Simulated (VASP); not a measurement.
# YSi2 (P6/mmm) in VASP: further runs, part 2 of 2

VASP 6.6.1. Earlier steps stand in the parts before.

## (4) Single point, PBEsol (17.11 Å³/atom)

File INCAR:

```
SYSTEM = YSi2
PREC = Accurate ; ENCUT = 520
EDIFF = 1E-7 ; ISMEAR = 1
SIGMA = 0.35 ; LREAL = .FALSE.
LASPH = .TRUE. ; NELM = 60
ALGO = Normal ; ISIF = 2
LWAVE = .FALSE. ; LCHARG = .FALSE.
GGA = PS ; NBANDS = 16
```

File KPOINTS:

```
regular mesh
0
G
  12 12 12
  0 0 0
```

File POSCAR:

```
YSi2
1.0
    4.1131670659      0.0000000000      0.0000000000
   -2.0565835329      3.5621071691      0.0000000000
    0.0000000000      0.0000000000      3.5023617566
Y Si
1 2
Direct
    0.0000000000      0.0000000000      0.0000000000
    0.3333333333      0.6666666667      0.5000000000
    0.6666666667      0.3333333333      0.5000000000
```

Potentials or basis: VASP PAW PBE potentials, release 64 (Y_sv, Si).

Run with:

```console
$ cat potpaw_PBE.64/Y_sv/POTCAR potpaw_PBE.64/Si/POTCAR > POTCAR
$ mpirun -np 1 vasp_std > vasp.out
```

OUTCAR:

```text
SYSTEM = YSi2
   PREC = Accurate
   ENCUT = 520
   EDIFF = 1E-7
   ISMEAR = 1
   LREAL = .FALSE.
   LASPH = .TRUE.
   NELM = 60
   ISIF = 2
   GGA = PS

 ion  position               nearest neighbor table
   1  0.000  0.000  0.000-   2 2.95   3 2.95   2 2.95   3 2.95   2 2.95   2 2.95   3 2.95   3 2.95
                             3 2.95   3 2.95   2 2.95   2 2.95
   2  0.333  0.667  0.500-   3 2.37   3 2.37   3 2.37   1 2.95   1 2.95   1 2.95   1 2.95   1 2.95
                             1 2.95
   3  0.667  0.333  0.500-   2 2.37   2 2.37   2 2.37   1 2.95   1 2.95   1 2.95   1 2.95   1 2.95
                             1 2.95

  LATTYP: Found a hexagonal cell.
 ALAT       =     4.1131670659
 C/A-ratio  =     0.8515000000

  Lattice vectors:

 A1 = (   4.1131670659,   0.0000000000,   0.0000000000)
 A2 = (  -2.0565835329,   3.5621071691,   0.0000000000)
 A3 = (   0.0000000000,   0.0000000000,   3.5023617566)

Analysis of symmetry for initial positions (statically):
=====================================================================
 Subroutine PRICEL returns:
 Original cell was already a primitive cell.

 Routine SETGRP: Setting up the symmetry group for a
 hexagonal supercell.

 Subroutine GETGRP returns: Found 24 space group operations
 (whereof 24 operations were pure point group operations)
 out of a pool of 24 trial point group operations.

The static configuration has the point symmetry D_6h.

Analysis of symmetry for dynamics (positions and initial velocities):
=====================================================================
 Subroutine PRICEL returns:
 Original cell was already a primitive cell.

 Routine SETGRP: Setting up the symmetry group for a
 hexagonal supercell.

 Subroutine GETGRP returns: Found 24 space group operations
 (whereof 24 operations were pure point group operations)
 out of a pool of 24 trial point group operations.

The dynamic configuration has the point symmetry D_6h.

 Subroutine INISYM returns: Found 24 space group operations
 (whereof 24 operations are pure point group operations),
 and found     1 'primitive' translations

----------------------------------------------------------------------------------------

                                     Primitive cell

  volume of cell :      51.3150

  direct lattice vectors                    reciprocal lattice vectors
     4.113167066  0.000000000  0.000000000     0.243121659  0.140366355  0.000000000
    -2.056583533  3.562107169  0.000000000     0.000000000  0.280732710  0.000000000
     0.000000000  0.000000000  3.502361757     0.000000000  0.000000000  0.285521619

  length of vectors
     4.113167066  4.113167066  3.502361757     0.280732710  0.280732710  0.285521619

  position of ions in fractional coordinates (direct lattice)
     0.000000000  0.000000000  0.000000000
     0.333333333  0.666666667  0.500000000
     0.666666667  0.333333333  0.500000000

  ion indices of the primitive-cell ions
   primitive index   ion index
                 1           1
                 2           2
                 3           3

----------------------------------------------------------------------------------------

 KPOINTS: regular mesh

Automatic generation of k-mesh.
 Grid dimensions read from file:
 generate k-points for:   12   12   12

 Generating k-lattice:

  Cartesian coordinates                     Fractional coordinates (reciprocal lattice)
     0.020260138  0.011697196  0.000000000     0.083333333  0.000000000  0.000000000
     0.000000000  0.023394393  0.000000000     0.000000000  0.083333333  0.000000000
     0.000000000  0.000000000  0.023793468     0.000000000  0.000000000  0.083333333

  Length of vectors
     0.023394393  0.023394393  0.023793468

  Shift w.r.t. Gamma in fractional coordinates (k-lattice)
     0.000000000  0.000000000  0.000000000

 Subroutine IBZKPT returns following result:
 ===========================================

 Found    133 irreducible k-points:

 Following reciprocal coordinates:
            Coordinates               Weight
  0.000000  0.000000  0.000000      1.000000
  0.083333  0.000000  0.000000      6.000000
  0.166667  0.000000  0.000000      6.000000
  0.250000 -0.000000  0.000000      6.000000
  0.333333 -0.000000  0.000000      6.000000
  0.416667  0.000000  0.000000      6.000000
[... 16 lines left out ...]
  0.250000 -0.000000  0.083333     12.000000
  0.333333 -0.000000  0.083333     12.000000
 [... further k-points ...]
   k-points           NKPTS =    133   k-points in BZ     NKDIM =    133   number of bands    NBANDS=     16
   number of dos      NEDOS =    301   number of ions     NIONS =      3
   total plane-waves  NPLWV =  28672
   dimension x,y,z NGX =    32 NGY =   32 NGZ =   28
   dimension x,y,z NGXF=    64 NGYF=   64 NGZF=   56
   ions per type =               1   2
   NGX,Y,Z   is equivalent  to a cutoff of  12.93, 12.93, 13.29 a.u.
   NGXF,Y,Z  is equivalent  to a cutoff of  25.87, 25.87, 26.58 a.u.
 SYSTEM =  YSi2
   PREC   = accura    normal or accurate (medium, high low for compatibility)
   ISTART =      0    job   : 0-new  1-cont  2-samecut
   ICHARG =      2    charge: 1-file 2-atom 10-const
   ISPIN  =      1    spin polarized calculation?
   LNONCOLLINEAR =      F non collinear calculations
   LSORBIT =      F    spin-orbit coupling
   LASPH  =      T    aspherical Exc in radial PAW
   ENCUT  =  520.0 eV  38.22 Ry    6.18 a.u.   7.65  7.65  6.51*2*pi/ulx,y,z
   NELM   =     60;   NELMIN=  2; NELMDL= -5     # of ELM steps
   EDIFF  = 0.1E-06   stopping-criterion for ELM
   LREAL  =      F    real-space projection
   EDIFFG = 0.1E-05   stopping-criterion for IOM
   NSW    =      0    number of steps for IOM
   IBRION =     -1    ionic relax: 0-MD 1-quasi-New 2-CG
   NFREE  =      0    steps in history (QN), initial steepest desc. (CG)
   ISIF   =      2    stress and relaxation
   ISYM   =      2    0-nonsym 1-usesym 2-fastsym
   POTIM  = 0.5000    time-step for ionic-motion
   TEBEG  =    0.0;   TEEND  =   0.0 temperature during run
   PSTRESS=    0.0 pullay stress
   NELECT =      19.0000    total number of electrons
   NUPDOWN=      -1.0000    fix difference up-down
   EMIN   =  10.00;   EMAX   =-10.00  energy-range for DOS
   EFERMI =   0.00;   METHOD = LEGACY
   ISMEAR =     1;   SIGMA  =   0.35  broadening in eV -4-tet -1-fermi 0-gaus
   EFERMI_NEDOS =   21; number of points for ismear=-14 and -15
   IALGO  =     38    algorithm
   IMIX   =      4    mixing-type and parameters
     AMIX     =   0.40;   BMIX     =  1.00
     AMIX_MAG =   1.60;   BMIX_MAG =  1.00
  volume/ion in A,a.u.               =      17.11       115.43
  Fermi-wavevector in a.u.,A,eV,Ry     =   1.175559  2.221485 18.802435  1.381940
  Thomas-Fermi vector in A             =   2.311938
   LORBIT       =      0    0 simple, 1 ext, 2 COOP (PROOUT), +10 PAW based schemes
   GGA     = PS    functional components
   LHFCALC =     F    Hartree Fock is set to
   AEXX    =    0.0000 exact exchange contribution
   IVDW    =     0    specifies the selected vdW correction
   LEPSILON=     F    determine dielectric tensor
   LRPA    =     F    only Hartree local field effects (RPA)
 non-spin polarized calculation
 Methfessel and Paxton  Order N= 1 SIGMA  =   0.35
  energy-cutoff  :      520.00
  volume of cell :       51.32
 maximum number of plane-waves:      1406
 NGX is ok and might be reduce to    32
   NGX = 15   NGY = 15   NGZ = 13

 number of electron      19.0000000 magnetization

 Free energy of the ion-electron system (eV)
  ---------------------------------------------------
  ext. energy  EPLUGINS =         0.00000000
  ---------------------------------------------------
  free energy    TOTEN  =       -19.93805441 eV

  energy without entropy =      -19.93833099  energy(sigma->0) =      -19.93814660

 E-fermi :   7.9685     XC(G=0): -11.1587

 val. band max:        7.9588185641   @ k =   0.0833   0.0000   0.4167
 cond. band min:       7.9754595724   @ k =   0.1667   0.0833   0.0000
 fundamental gap:      0.0166410083
 Fermi energy:         7.9684902571

 k-point     1 :       0.0000    0.0000    0.0000
  band No.  band energies     occupation
      1     -34.1136      2.00000
      2     -14.2405      2.00000
      3     -14.2405      2.00000
      4     -14.0621      2.00000
      5      -4.4084      2.00000
      6       3.8691      2.00000
[... 8 lines left out ...]
     15      13.0065     -0.00000
     16      13.1140     -0.00000
[... 419 lines left out ...]
 k-point    24 :       0.3333   -0.0000    0.0833
  band No.  band energies     occupation
      1     -34.1035      2.00000
      2     -14.4004      2.00000
      3     -14.2709      2.00000
      4     -14.0791      2.00000
      5      -2.9619      2.00000
      6       0.3558      2.00000
[... 8 lines left out ...]
     15      13.0829     -0.00000
     16      13.4176     -0.00000

 [... further k-points ...]
[... 5 lines left out ...]
  --------------------------------------------------------------------------------------
  -------------------------------------------------------------------------------------
  Total        1.2294473      1.2294473      4.6987745      0.0000000      0.0000000      0.0000000
  in kB       38.3862923     38.3862923    146.7070059      0.0000000      0.0000000      0.0000000
  external PRESSURE =      74.4931968 kB  Pullay stress =       0.0000000 kB

 VOLUME and BASIS-vectors are now :
 -----------------------------------------------------------------------------
  energy-cutoff  :      520.00
  volume of cell :       51.32
      direct lattice vectors                 reciprocal lattice vectors
     4.113167066  0.000000000  0.000000000     0.243121659  0.140366355  0.000000000
    -2.056583533  3.562107169  0.000000000     0.000000000  0.280732710  0.000000000
     0.000000000  0.000000000  3.502361757     0.000000000  0.000000000  0.285521619

 POSITION                                       TOTAL-FORCE (eV/Angst)
 -----------------------------------------------------------------------------------
      0.00000      0.00000      0.00000        -0.000000      0.000000      0.000000
     -0.00000      2.37474      1.75118        -0.000000      0.000000      0.000000
      2.05658      1.18737      1.75118         0.000000     -0.000000      0.000000
 -----------------------------------------------------------------------------------
    total drift:                                0.000000     -0.000000      0.000000

  FREE ENERGIE OF THE ION-ELECTRON SYSTEM (eV)
  ---------------------------------------------------
  free  energy   TOTEN  =       -19.9380544060 eV

  energy  without entropy=      -19.9383309912  energy(sigma->0) =      -19.93814660
```

It took 2.8 min on 1 thread of Intel Xeon 8259CL, shared host; peak memory 0.27 GiB.

What came out:

```
Free energy            : -19.9381 eV
Pressure               : 7.4 GPa
Band gap on the k mesh : zero (an odd number of electrons rules out a gap without spin polarisation)
```

Levels at points of the mesh, in eV from the Fermi level:
```tsv
k point	band 7	band 8	band 9	band 10	band 11	band 12
(0.00, 0.00, 0.00)	-4.10	-2.03	-1.45	-0.76	0.92	0.92
(0.50, 0.00, 0.00)	-4.07	-3.11	-1.35	2.18	2.20	2.23
(0.00, 0.00, 0.50)	-2.56	-2.56	-1.85	-1.85	-0.06	0.22
(0.50, 0.00, 0.50)	-4.83	-3.84	-3.53	0.05	3.45	3.49
```

Caveat: the stress differs along the axes, from 4 to 15 GPa; so wide a smearing shifts energies and pressures; the PAW data sets were made with another functional, which shifts forces and pressure a little.

## (5) Summary

| cell | gap on the mesh (eV) | pressure (GPa) |
| --- | --- | --- |
| a = 4.031, b = 4.031, c = 3.646 Å, angles 90.0, 90.0, 120.0°, 3 atoms | none | 8.3 |
| a = 3.873, b = 3.873, c = 3.951 Å, angles 90.0, 90.0, 120.0°, 3 atoms | none | 10.8 |
| a = 4.113, b = 4.113, c = 3.502 Å, angles 90.0, 90.0, 120.0°, 3 atoms | none | 7.4 |

Alike in all rows: task single point; level PBEsol; potentials or basis VASP PAW PBE potentials, release 64 (Y_sv, Si); no spin polarisation; k mesh 12 × 12 × 12; cutoff (eV) 520; smearing methfessel-paxton 0.35 eV.

Caveats: so wide a smearing shifts energies and pressures; the PAW data sets were made with another functional, which shifts forces and pressure a little; the cell stands under pressure (at least some runs); the stress differs along the axes, from 4 to 14 GPa (at least some runs); the stress differs along the axes, from 4 to 15 GPa (at least some runs).

Total energies depend on the potentials used, so only differences within one code and one set of settings carry meaning.
